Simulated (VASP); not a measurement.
# Co2NiS4 (Fd-3m) in VASP: single point with PBE

Aim: the single point of Co2NiS4 with PBE.

Program: VASP 6.6.1. These are calculated values, not measurements. Logs are shortened: lines on timing, memory, paths and dates and some standing lists are left out, and cuts for length are marked.

## Step 1: The structure

It takes space group Fd-3m (No. 227, cubic). The conventional cell has a = 9.342 Å, b = 9.342 Å, c = 9.342 Å, α = 90.00°, β = 90.00°, γ = 90.00°. Co (site symmetry -3m) has 6 S at 2.25 Å as nearest neighbours. Ni (site symmetry -43m) is surrounded by 4 S at 2.17 Å. S (site symmetry 3m) has 1 Ni at 2.17 Å and 3 Co at 2.25 Å as nearest neighbours.

The cell comes from a database or a generator and needn't be the stable form of this composition.

## Step 2: Single point, PBE

INCAR

```
  ALGO = Fast
  EDIFF = 1E-7
  ENCUT = 520
  GGA = PE
  ISIF = 2
  ISMEAR = 0
  LASPH = T
  LCHARG = T
  LELF = T
  LREAL = F
  LVHAR = T
  LWAVE = F
  NBANDS = 65
  NELM = 100
  PREC = Accurate
  SIGMA = 0.05
```

KPOINTS

```
k-points
0
Gamma
  6 6 6
```

POSCAR

```
Co2NiS4
1.0
    0.0000000000      4.6708023583      4.6708023583
    4.6708023583      0.0000000000      4.6708023583
    4.6708023583      4.6708023583      0.0000000000
Co Ni S
4 2 8
Direct
    0.1250000000      0.6250000000      0.1250000000
    0.1250000000      0.1250000000      0.6250000000
    0.1250000000      0.1250000000      0.1250000000
    0.6250000000      0.1250000000      0.1250000000
    0.7500000000      0.7500000000      0.7500000000
    0.5000000000      0.5000000000      0.5000000000
    0.8843156613      0.3470530160      0.8843156613
    0.3656843387      0.3656843387      0.9029469840
    0.3656843387      0.3656843387      0.3656843387
    0.9029469840      0.3656843387      0.3656843387
    0.8843156613      0.8843156613      0.8843156613
    0.3470530160      0.8843156613      0.8843156613
    0.3656843387      0.9029469840      0.3656843387
    0.8843156613      0.8843156613      0.3470530160
```

Potentials or basis: VASP PAW PBE potentials, release 64 (Co, Ni, S).

Command:

```
$ cat potpaw_PBE.64/Co/POTCAR potpaw_PBE.64/Ni/POTCAR potpaw_PBE.64/S/POTCAR > POTCAR
$ mpirun -np 1 vasp_std > vasp.out
```

OUTCAR:

```text
EDIFF = 1E-7
   ENCUT = 520
   GGA = PE
   ISIF = 2
   ISMEAR = 0
   LASPH = T
   LREAL = F
   NELM = 100
   PREC = Accurate

 ion  position               nearest neighbor table
   1  0.125  0.625  0.125-  10 2.25  12 2.25   8 2.25  14 2.25   9 2.25  11 2.25
   2  0.125  0.125  0.625-   7 2.25  10 2.25  12 2.25  13 2.25   9 2.25  11 2.25
   3  0.125  0.125  0.125-   7 2.25   8 2.25  10 2.25  12 2.25  13 2.25  14 2.25
   4  0.625  0.125  0.125-   7 2.25  13 2.25   8 2.25  14 2.25   9 2.25  11 2.25
   5  0.750  0.750  0.750-  11 2.17   7 2.17  12 2.17  14 2.17
   6  0.500  0.500  0.500-   9 2.17   8 2.17  10 2.17  13 2.17
   7  0.884  0.347  0.884-   5 2.17   4 2.25   2 2.25   3 2.25
   8  0.366  0.366  0.903-   6 2.17   4 2.25   1 2.25   3 2.25
   9  0.366  0.366  0.366-   6 2.17   2 2.25   4 2.25   1 2.25
  10  0.903  0.366  0.366-   6 2.17   1 2.25   2 2.25   3 2.25
  11  0.884  0.884  0.884-   5 2.17   2 2.25   4 2.25   1 2.25
  12  0.347  0.884  0.884-   5 2.17   1 2.25   2 2.25   3 2.25
  13  0.366  0.903  0.366-   6 2.17   4 2.25   2 2.25   3 2.25
  14  0.884  0.884  0.347-   5 2.17   4 2.25   1 2.25   3 2.25

  LATTYP: Found a face centered cubic cell.
 ALAT       =     9.3416047166

  Lattice vectors:

 A1 = (   0.0000000000,   4.6708023583,   4.6708023583)
 A2 = (   4.6708023583,   0.0000000000,   4.6708023583)
 A3 = (   4.6708023583,   4.6708023583,   0.0000000000)

Analysis of symmetry for initial positions (statically):
=====================================================================
 Subroutine PRICEL returns:
 Original cell was already a primitive cell.

 Routine SETGRP: Setting up the symmetry group for a
 face centered cubic supercell.

 Subroutine GETGRP returns: Found 48 space group operations
 (whereof 24 operations were pure point group operations)
 out of a pool of 48 trial point group operations.

The static configuration has the point symmetry T_d .
 The point group associated with its full space group is O_h .

Analysis of symmetry for dynamics (positions and initial velocities):
=====================================================================
 Subroutine PRICEL returns:
 Original cell was already a primitive cell.

 Routine SETGRP: Setting up the symmetry group for a
 face centered cubic supercell.

 Subroutine GETGRP returns: Found 48 space group operations
 (whereof 24 operations were pure point group operations)
 out of a pool of 48 trial point group operations.

The dynamic configuration has the point symmetry T_d .
 The point group associated with its full space group is O_h .

 Subroutine INISYM returns: Found 48 space group operations
 (whereof 24 operations are pure point group operations),
 and found     1 'primitive' translations

----------------------------------------------------------------------------------------

                                     Primitive cell

  volume of cell :     203.8001

  direct lattice vectors                    reciprocal lattice vectors
     0.000000000  4.670802358  4.670802358    -0.107047989  0.107047989  0.107047989
     4.670802358  0.000000000  4.670802358     0.107047989 -0.107047989  0.107047989
     4.670802358  4.670802358  0.000000000     0.107047989  0.107047989 -0.107047989

  length of vectors
     6.605512042  6.605512042  6.605512042     0.185412556  0.185412556  0.185412556

  position of ions in fractional coordinates (direct lattice)
     0.125000000  0.625000000  0.125000000
     0.125000000  0.125000000  0.625000000
     0.125000000  0.125000000  0.125000000
     0.625000000  0.125000000  0.125000000
     0.750000000  0.750000000  0.750000000
     0.500000000  0.500000000  0.500000000
     0.884315661  0.347053016  0.884315661
     0.365684339  0.365684339  0.902946984
     0.365684339  0.365684339  0.365684339
     0.902946984  0.365684339  0.365684339
     0.884315661  0.884315661  0.884315661
     0.347053016  0.884315661  0.884315661
     0.365684339  0.902946984  0.365684339
     0.884315661  0.884315661  0.347053016

  ion indices of the primitive-cell ions
   primitive index   ion index
                 1           1
                 2           2
                 3           3
                 4           4
                 5           5
                 6           6
                 7           7
                 8           8
                 9           9
                10          10
                11          11
                12          12
                13          13
                14          14

----------------------------------------------------------------------------------------

 KPOINTS: k-points

Automatic generation of k-mesh.
 Grid dimensions read from file:
 generate k-points for:    6    6    6

 Generating k-lattice:

  Cartesian coordinates                     Fractional coordinates (reciprocal lattice)
    -0.017841332  0.017841332  0.017841332     0.166666667  0.000000000  0.000000000
     0.017841332 -0.017841332  0.017841332     0.000000000  0.166666667  0.000000000
     0.017841332  0.017841332 -0.017841332     0.000000000  0.000000000  0.166666667

  Length of vectors
     0.030902093  0.030902093  0.030902093

  Shift w.r.t. Gamma in fractional coordinates (k-lattice)
     0.000000000  0.000000000  0.000000000

 Subroutine IBZKPT returns following result:
 ===========================================

 Found     16 irreducible k-points:

 Following reciprocal coordinates:
            Coordinates               Weight
  0.000000  0.000000  0.000000      1.000000
  0.166667  0.000000  0.000000      8.000000
  0.333333  0.000000  0.000000      8.000000
  0.500000  0.000000  0.000000      4.000000
  0.166667  0.166667  0.000000      6.000000
  0.333333  0.166667  0.000000     24.000000
[... 8 lines left out ...]
 -0.333333  0.333333  0.166667     24.000000
 -0.333333  0.500000  0.166667     12.000000
   k-points           NKPTS =     16   k-points in BZ     NKDIM =     16   number of bands    NBANDS=     65
   number of dos      NEDOS =    301   number of ions     NIONS =     14
   total plane-waves  NPLWV = 125000
   dimension x,y,z NGX =    50 NGY =   50 NGZ =   50
   dimension x,y,z NGXF=   100 NGYF=  100 NGZF=  100
   ions per type =               4   2   8
   NGX,Y,Z   is equivalent  to a cutoff of  12.58, 12.58, 12.58 a.u.
   NGXF,Y,Z  is equivalent  to a cutoff of  25.17, 25.17, 25.17 a.u.
 SYSTEM =  unknown system
   PREC   = accura    normal or accurate (medium, high low for compatibility)
   ISTART =      0    job   : 0-new  1-cont  2-samecut
   ICHARG =      2    charge: 1-file 2-atom 10-const
   ISPIN  =      1    spin polarized calculation?
   LNONCOLLINEAR =      F non collinear calculations
   LSORBIT =      F    spin-orbit coupling
   LASPH  =      T    aspherical Exc in radial PAW
   ENCUT  =  520.0 eV  38.22 Ry    6.18 a.u.  12.28 12.28 12.28*2*pi/ulx,y,z
   NELM   =    100;   NELMIN=  2; NELMDL= -5     # of ELM steps
   EDIFF  = 0.1E-06   stopping-criterion for ELM
   LREAL  =      F    real-space projection
   EDIFFG = 0.1E-05   stopping-criterion for IOM
   NSW    =      0    number of steps for IOM
   IBRION =     -1    ionic relax: 0-MD 1-quasi-New 2-CG
   NFREE  =      0    steps in history (QN), initial steepest desc. (CG)
   ISIF   =      2    stress and relaxation
   ISYM   =      2    0-nonsym 1-usesym 2-fastsym
   POTIM  = 0.5000    time-step for ionic-motion
   TEBEG  =    0.0;   TEEND  =   0.0 temperature during run
   PSTRESS=    0.0 pullay stress
   NELECT =     104.0000    total number of electrons
   NUPDOWN=      -1.0000    fix difference up-down
   EMIN   =  10.00;   EMAX   =-10.00  energy-range for DOS
   EFERMI =   0.00;   METHOD = LEGACY
   ISMEAR =     0;   SIGMA  =   0.05  broadening in eV -4-tet -1-fermi 0-gaus
   EFERMI_NEDOS =   21; number of points for ismear=-14 and -15
   IALGO  =     68    algorithm
   IMIX   =      4    mixing-type and parameters
     AMIX     =   0.40;   BMIX     =  1.00
     AMIX_MAG =   1.60;   BMIX_MAG =  1.00
  volume/ion in A,a.u.               =      14.56        98.24
  Fermi-wavevector in a.u.,A,eV,Ry     =   1.308231  2.472198 23.285943  1.711468
  Thomas-Fermi vector in A             =   2.438912
   LORBIT       =      0    0 simple, 1 ext, 2 COOP (PROOUT), +10 PAW based schemes
   GGA     = PE    functional components
   LHFCALC =     F    Hartree Fock is set to
   AEXX    =    0.0000 exact exchange contribution
   IVDW    =     0    specifies the selected vdW correction
   LEPSILON=     F    determine dielectric tensor
   LRPA    =     F    only Hartree local field effects (RPA)
 non-spin polarized calculation
 RMM-DIIS sequential band-by-band and
 Gauss-broadening in eV      SIGMA  =   0.05
  energy-cutoff  :      520.00
  volume of cell :      203.80
 maximum number of plane-waves:      5577
 NGX is ok and might be reduce to    50
   NGX = 25   NGY = 25   NGZ = 25

 number of electron     103.9999989 magnetization

 Free energy of the ion-electron system (eV)
  ---------------------------------------------------
  ext. energy  EPLUGINS =         0.00000000
  ---------------------------------------------------
  free energy    TOTEN  =       -78.69971982 eV

  energy without entropy =      -78.69245141  energy(sigma->0) =      -78.69608561

 E-fermi :   7.4532     XC(G=0): -11.2584

 val. band max:        7.4523213928   @ k =   0.5000   0.5000   0.0000
 cond. band min:       7.4533068409   @ k =  -0.3333   0.3333   0.1667
 fundamental gap:      0.0009854481
 Fermi energy:         7.4532218444

 k-point     1 :       0.0000    0.0000    0.0000
  band No.  band energies     occupation
      1      -8.0397      2.00000
      2      -6.0999      2.00000
      3      -5.7127      2.00000
      4      -5.7127      2.00000
      5      -5.7127      2.00000
      6      -5.4448      2.00000
[... 1061 lines left out ...]
     63      14.2118      0.00000
     64      14.2385      0.00000
 [bands above 64 left out]

------------------------ aborting loop because EDIFF is reached ----------------------------------------

  FORCE on cell =-STRESS in cart. coord.  units (eV):
  Direction    XX          YY          ZZ          XY          YZ          ZX
  --------------------------------------------------------------------------------------
  -------------------------------------------------------------------------------------
  Total       -0.0331991     -0.0331991     -0.0331991      0.0000000      0.0000000      0.0000000
  in kB       -0.2609949     -0.2609949     -0.2609949      0.0000000      0.0000000      0.0000000
  external PRESSURE =      -0.2609949 kB  Pullay stress =       0.0000000 kB

 VOLUME and BASIS-vectors are now :
 -----------------------------------------------------------------------------
  energy-cutoff  :      520.00
  volume of cell :      203.80
      direct lattice vectors                 reciprocal lattice vectors
     0.000000000  4.670802358  4.670802358    -0.107047989  0.107047989  0.107047989
     4.670802358  0.000000000  4.670802358     0.107047989 -0.107047989  0.107047989
     4.670802358  4.670802358  0.000000000     0.107047989  0.107047989 -0.107047989

 POSITION                                       TOTAL-FORCE (eV/Angst)
 -----------------------------------------------------------------------------------
      3.50310      1.16770      3.50310         0.000000      0.000000      0.000000
      3.50310      3.50310      1.16770         0.000000      0.000000      0.000000
      1.16770      1.16770      1.16770         0.000000      0.000000      0.000000
      1.16770      3.50310      3.50310         0.000000      0.000000      0.000000
      7.00620      7.00620      7.00620         0.000000      0.000000      0.000000
      4.67080      4.67080      4.67080         0.000000      0.000000      0.000000
      5.75148      8.26093      5.75148        -0.016145      0.016145     -0.016145
      5.92553      5.92553      3.41608         0.016145      0.016145     -0.016145
      3.41608      3.41608      3.41608        -0.016145     -0.016145     -0.016145
      3.41608      5.92553      5.92553        -0.016145      0.016145      0.016145
      8.26093      8.26093      8.26093         0.016145      0.016145      0.016145
      8.26093      5.75148      5.75148         0.016145     -0.016145     -0.016145
      5.92553      3.41608      5.92553         0.016145     -0.016145      0.016145
      5.75148      5.75148      8.26093        -0.016145     -0.016145      0.016145
 -----------------------------------------------------------------------------------
    total drift:                               -0.000000      0.000000      0.000000

  FREE ENERGIE OF THE ION-ELECTRON SYSTEM (eV)
  ---------------------------------------------------
  free  energy   TOTEN  =       -78.6997198155 eV

  energy  without entropy=      -78.6924514144  energy(sigma->0) =      -78.69608561
```

Run time: 10 min. Hardware: 1 thread of AMD EPYC 7R13 (Zen 3), shared host; peak memory 0.41 GiB.

Results:

```yaml
Free_energy: -78.6997 eV
Pressure: 0.0 GPa
Largest_force: 0.028 eV/Å
Band_gap_on_the_k_mesh: none (metal or under the smearing width)
```

Forces on the atoms (eV/Å):
```
Co   0.000  0.000  0.000
Co   0.000  0.000  0.000
Co   0.000  0.000  0.000
Co   0.000  0.000  0.000
Ni   0.000  0.000  0.000
Ni   0.000  0.000  0.000
S   -0.016  0.016 -0.016
S    0.016  0.016 -0.016
S   -0.016 -0.016 -0.016
S   -0.016  0.016  0.016
S    0.016  0.016  0.016
S    0.016 -0.016 -0.016
S    0.016 -0.016  0.016
S   -0.016 -0.016  0.016
```

Levels at points of the mesh, in eV from the Fermi level:
```tsv
k point	band 50	band 51	band 52	band 53	band 54	band 55
(0.00, 0.00, 0.00)	-0.88	-0.88	0.74	0.74	0.74	2.01
(0.50, 0.00, 0.00)	-0.18	-0.18	-0.10	-0.03	-0.03	1.07
(0.50, 0.50, 0.00)	-0.24	-0.15	-0.15	0.00	0.00	0.84
```

Caveat: the run has no spin polarisation.
